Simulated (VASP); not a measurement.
# YMg3 (Fm-3m) in VASP: a series of runs

The runs below take YMg3 through single point, with PBEsol+D4.

Everything below comes from runs of VASP 6.6.1. Logs are shortened: lines on timing, memory, paths and dates and some standing lists are left out, and cuts for length are marked.

### Step 1. The structure

Symmetry: Fm-3m, No. 225, cubic system. Conventional cell: a = 7.300 Å, b = 7.300 Å, c = 7.300 Å, α = 90.00°, β = 90.00°, γ = 90.00°. Around Y (site symmetry m-3m) lie 8 Mg at 3.16 Å. Around Mg (site symmetry -43m) lie 4 Y at 3.16 Å and 4 Mg at 3.16 Å. Mg (site symmetry m-3m) is surrounded by 8 Mg at 3.16 Å.

The cell comes from a database or a generator and needn't be the stable form of this composition.

### Step 2. Single point, PBEsol+D4

INCAR

```
PREC = Accurate
ENCUT = 520
EDIFF = 1E-6
ISMEAR = -1
SIGMA = 0.1
LREAL = F
LASPH = T
NELM = 80
ALGO = Normal
ISIF = 2
LWAVE = F
LCHARG = F
GGA = PS
IVDW = 13
NBANDS = 16
```

KPOINTS

```
Automatic mesh
0
Gamma
  2 2 2
```

POSCAR

```
YMg3
1.0
    0.0000000000      3.6497825700      3.6497825700
    3.6497825700      0.0000000000      3.6497825700
    3.6497825700      3.6497825700      0.0000000000
Y Mg
1 3
Direct
    0.0000000000      0.0000000000      0.0000000000
    0.2500000000      0.2500000000      0.2500000000
    0.5000000000      0.5000000000      0.5000000000
    0.7500000000      0.7500000000      0.7500000000
```

Potentials or basis: VASP PAW PBE potentials, release 64 (Y_sv, Mg).

Started as:

```
> cat potpaw_PBE.64/Y_sv/POTCAR potpaw_PBE.64/Mg/POTCAR > POTCAR
> mpirun -np 1 vasp_std > vasp.out
```

OUTCAR:

```text
PREC = Accurate
   ENCUT = 520
   EDIFF = 1E-6
   ISMEAR = -1
   LREAL = F
   LASPH = T
   NELM = 80
   ISIF = 2
   GGA = PS
   IVDW = 13

 ion  position               nearest neighbor table
   1  0.000  0.000  0.000-   2 3.16   4 3.16   4 3.16   4 3.16   4 3.16   2 3.16   2 3.16   2 3.16
                             3 3.65   3 3.65   3 3.65   3 3.65   3 3.65   3 3.65
   2  0.250  0.250  0.250-   1 3.16   3 3.16   1 3.16   1 3.16   1 3.16   3 3.16   3 3.16   3 3.16
                             4 3.65   4 3.65   4 3.65   4 3.65   4 3.65   4 3.65
   3  0.500  0.500  0.500-   2 3.16   4 3.16   2 3.16   2 3.16   2 3.16   4 3.16   4 3.16   4 3.16
                             1 3.65   1 3.65   1 3.65   1 3.65   1 3.65   1 3.65
   4  0.750  0.750  0.750-   1 3.16   3 3.16   3 3.16   3 3.16   3 3.16   1 3.16   1 3.16   1 3.16
                             2 3.65   2 3.65   2 3.65   2 3.65   2 3.65   2 3.65

  LATTYP: Found a face centered cubic cell.
 ALAT       =     7.2995651400

  Lattice vectors:

 A1 = (   0.0000000000,   3.6497825700,   3.6497825700)
 A2 = (   3.6497825700,   0.0000000000,   3.6497825700)
 A3 = (   3.6497825700,   3.6497825700,   0.0000000000)

Analysis of symmetry for initial positions (statically):
=====================================================================
 Subroutine PRICEL returns:
 Original cell was already a primitive cell.

 Routine SETGRP: Setting up the symmetry group for a
 face centered cubic supercell.

 Subroutine GETGRP returns: Found 48 space group operations
 (whereof 48 operations were pure point group operations)
 out of a pool of 48 trial point group operations.

The static configuration has the point symmetry O_h .

Analysis of symmetry for dynamics (positions and initial velocities):
=====================================================================
 Subroutine PRICEL returns:
 Original cell was already a primitive cell.

 Routine SETGRP: Setting up the symmetry group for a
 face centered cubic supercell.

 Subroutine GETGRP returns: Found 48 space group operations
 (whereof 48 operations were pure point group operations)
 out of a pool of 48 trial point group operations.

The dynamic configuration has the point symmetry O_h .

 Subroutine INISYM returns: Found 48 space group operations
 (whereof 48 operations are pure point group operations),
 and found     1 'primitive' translations

----------------------------------------------------------------------------------------

                                     Primitive cell

  volume of cell :      97.2369

[... 75 lines left out ...]
   NFREE  =      0    steps in history (QN), initial steepest desc. (CG)
   ISIF   =      2    stress and relaxation
   ISYM   =      2    0-nonsym 1-usesym 2-fastsym
   POTIM  = 0.5000    time-step for ionic-motion
   TEBEG  =    0.0;   TEEND  =   0.0 temperature during run
   PSTRESS=    0.0 pullay stress
   NELECT =      17.0000    total number of electrons
   NUPDOWN=      -1.0000    fix difference up-down
   EMIN   =  10.00;   EMAX   =-10.00  energy-range for DOS
   EFERMI =   0.00;   METHOD = LEGACY
   ISMEAR =    -1;   SIGMA  =   0.10  broadening in eV -4-tet -1-fermi 0-gaus
   EFERMI_NEDOS =   21; number of points for ismear=-14 and -15
   IALGO  =     38    algorithm
   IMIX   =      4    mixing-type and parameters
     AMIX     =   0.40;   BMIX     =  1.00
     AMIX_MAG =   1.60;   BMIX_MAG =  1.00
  volume/ion in A,a.u.               =      24.31       164.05
  Fermi-wavevector in a.u.,A,eV,Ry     =   0.915407  1.729868 11.401269  0.837970
  Thomas-Fermi vector in A             =   2.040145
   LORBIT       =      0    0 simple, 1 ext, 2 COOP (PROOUT), +10 PAW based schemes
   GGA     = PS    functional components
   LHFCALC =     F    Hartree Fock is set to
   AEXX    =    0.0000 exact exchange contribution
   IVDW    =    13    specifies the selected vdW correction
   LEPSILON=     F    determine dielectric tensor
   LRPA    =     F    only Hartree local field effects (RPA)
 non-spin polarized calculation
  energy-cutoff  :      520.00
  volume of cell :       97.24
 maximum number of plane-waves:      2685
 NGX is ok and might be reduce to    40
   NGX = 19   NGY = 19   NGZ = 19

 number of electron      17.0000001 magnetization

 Free energy of the ion-electron system (eV)
  ---------------------------------------------------
  ext. energy  EPLUGINS =         0.00000000
  ---------------------------------------------------
  free energy    TOTEN  =       -11.86689742 eV

  energy without entropy =      -11.81392248  energy(sigma->0) =      -11.84040995

 E-fermi :   2.7661     XC(G=0):  -9.0094

 val. band max:        2.2183281766   @ k =   0.0000   0.0000   0.0000
 cond. band min:       2.8315325757   @ k =   0.5000   0.5000   0.0000
 fundamental gap:      0.6132043991
 Fermi energy:         2.7661072403

 k-point     1 :       0.0000    0.0000    0.0000
  band No.  band energies     occupation
      1     -39.9367      2.00000
      2     -19.9813      2.00000
      3     -19.9813      2.00000
      4     -19.9813      2.00000
      5      -3.4967      2.00000
      6       2.2183      1.99168
[... 34 lines left out ...]
      3     -19.9866      2.00000
      4     -19.9866      2.00000
      5      -0.8526      2.00000
      6      -0.5200      2.00000
[... 8 lines left out ...]
     15       8.6947      0.00000
     16       9.1162      0.00000

------------------------ aborting loop because EDIFF is reached ----------------------------------------

  DFT-D4 for vdW energy calculation

  Edisp (eV):   -0.37824

  FORCE on cell =-STRESS in cart. coord.  units (eV):
  Direction    XX          YY          ZZ          XY          YZ          ZX
  --------------------------------------------------------------------------------------
  -------------------------------------------------------------------------------------
  Total      -1.14226    -1.14226    -1.14226     0.00000     0.00000    -0.00000
  in kB     -18.82107   -18.82107   -18.82107     0.00000     0.00000    -0.00000
  external pressure =      -18.82 kB  Pullay stress =        0.00 kB

 VOLUME and BASIS-vectors are now :
 -----------------------------------------------------------------------------
  energy-cutoff  :      520.00
  volume of cell :       97.24
      direct lattice vectors                 reciprocal lattice vectors
     0.000000000  3.649782570  3.649782570    -0.136994462  0.136994462  0.136994462
     3.649782570  0.000000000  3.649782570     0.136994462 -0.136994462  0.136994462
     3.649782570  3.649782570  0.000000000     0.136994462  0.136994462 -0.136994462

 POSITION                                       TOTAL-FORCE (eV/Angst)
 -----------------------------------------------------------------------------------
      0.00000      0.00000      0.00000        -0.000000      0.000000      0.000000
      1.82489      1.82489      1.82489        -0.000000      0.000000     -0.000000
      3.64978      3.64978      3.64978        -0.000000      0.000000      0.000000
      5.47467      5.47467      5.47467         0.000000     -0.000000      0.000000
 -----------------------------------------------------------------------------------
    total drift:                               -0.000000      0.000000     -0.000000

  FREE ENERGIE OF THE ION-ELECTRON SYSTEM (eV)
  ---------------------------------------------------
  free  energy   TOTEN  =       -12.2451415938 eV

  energy  without entropy=      -12.1921666574  energy(sigma->0) =      -12.21865413
```

OSZICAR:

```text
N       E                     dE             d eps       ncg     rms          rms(c)
DAV:   1     0.350929601710E+02    0.35093E+02   -0.68837E+03    96   0.882E+02
DAV:   2    -0.991637300971E+01   -0.45009E+02   -0.43015E+02   120   0.161E+02
DAV:   3    -0.121636157681E+02   -0.22472E+01   -0.22205E+01   152   0.231E+01
DAV:   4    -0.122154265768E+02   -0.51811E-01   -0.51694E-01   120   0.322E+00
DAV:   5    -0.122188154889E+02   -0.33889E-02   -0.33889E-02   136   0.597E-01    0.219E+01
DAV:   6    -0.119238887920E+02    0.29493E+00   -0.37918E-01   136   0.332E+00    0.155E+01
DAV:   7    -0.118898267540E+02    0.34062E-01   -0.39490E-01   120   0.328E+00    0.184E+00
DAV:   8    -0.118674256950E+02    0.22401E-01   -0.11299E-01   112   0.198E+00    0.360E-01
DAV:   9    -0.118669922896E+02    0.43341E-03   -0.60627E-03   120   0.443E-01    0.912E-02
DAV:  10    -0.118669108229E+02    0.81467E-04   -0.26914E-04   128   0.104E-01    0.338E-02
DAV:  11    -0.118668974472E+02    0.13376E-04   -0.19885E-05   128   0.310E-02    0.832E-03
DAV:  12    -0.118668974183E+02    0.28837E-07   -0.16248E-06   152   0.618E-03
   1 F= -.12245142E+02 E0= -.12218654E+02  d E =-.529749E-01
```

It took 9.6 s on 1 thread of Intel Xeon Platinum 8559C (Emerald Rapids), shared host; peak memory 0.24 GiB.

Results:

* Free energy: -12.2451 eV
* Pressure: -1.9 GPa
* Band gap on the k mesh: none (metal or under the smearing width)
* Dispersion energy per atom: -0.095 eV

Caveat: the k mesh is coarse (spacing up to 0.75 Å⁻¹), so the values aren't converged; the PAW data sets were made with another functional, which shifts forces and pressure a little; pairwise dispersion overbinds metals, which lowers pressure and volume.

### Step 3. Single point, PBEsol+D4

INCAR

```
SYSTEM = YMg3
PREC = Accurate ; ENCUT = 520
EDIFF = 1E-7 ; ISMEAR = -1
SIGMA = 0.1 ; LREAL = .FALSE.
LASPH = .TRUE. ; NELM = 100
ALGO = Normal ; ISIF = 2
LWAVE = .FALSE. ; LCHARG = .TRUE.
GGA = PS ; IVDW = 13
LELF = .TRUE. ; LVHAR = .TRUE.
NBANDS = 16
```

KPOINTS

```
Automatic mesh
0
G
  3 3 3
  0 0 0
```

POSCAR is that of step 2.

Potentials or basis: VASP PAW PBE potentials, release 64 (Y_sv, Mg).

Started as:

```
> cat potpaw_PBE.64/Y_sv/POTCAR potpaw_PBE.64/Mg/POTCAR > POTCAR
> mpirun -np 1 vasp_std > vasp.out
```

Run time: 16 s. Hardware: 1 thread of Intel Xeon Platinum 8559C (Emerald Rapids), shared host; peak memory 0.24 GiB.

Results (log left out):

| Item | Value |
| --- | --- |
| Free energy | -12.6851 eV |
| Pressure | -1.4 GPa |
| Band gap on the k mesh | none (metal or under the smearing width) |
| Dispersion energy per atom | -0.095 eV |

Levels at points of the mesh, in eV from the Fermi level:
```
           k point  band 6  band 7  band 8  band 9  band 10  band 11
(0.00, 0.00, 0.00)   -0.23   -0.23   -0.23    1.26     1.26     2.38
```

Caveat: the k mesh is coarse (spacing up to 0.50 Å⁻¹), so the values aren't converged; the PAW data sets were made with another functional, which shifts forces and pressure a little; pairwise dispersion overbinds metals, which lowers pressure and volume.

[end of part 1 of 3]
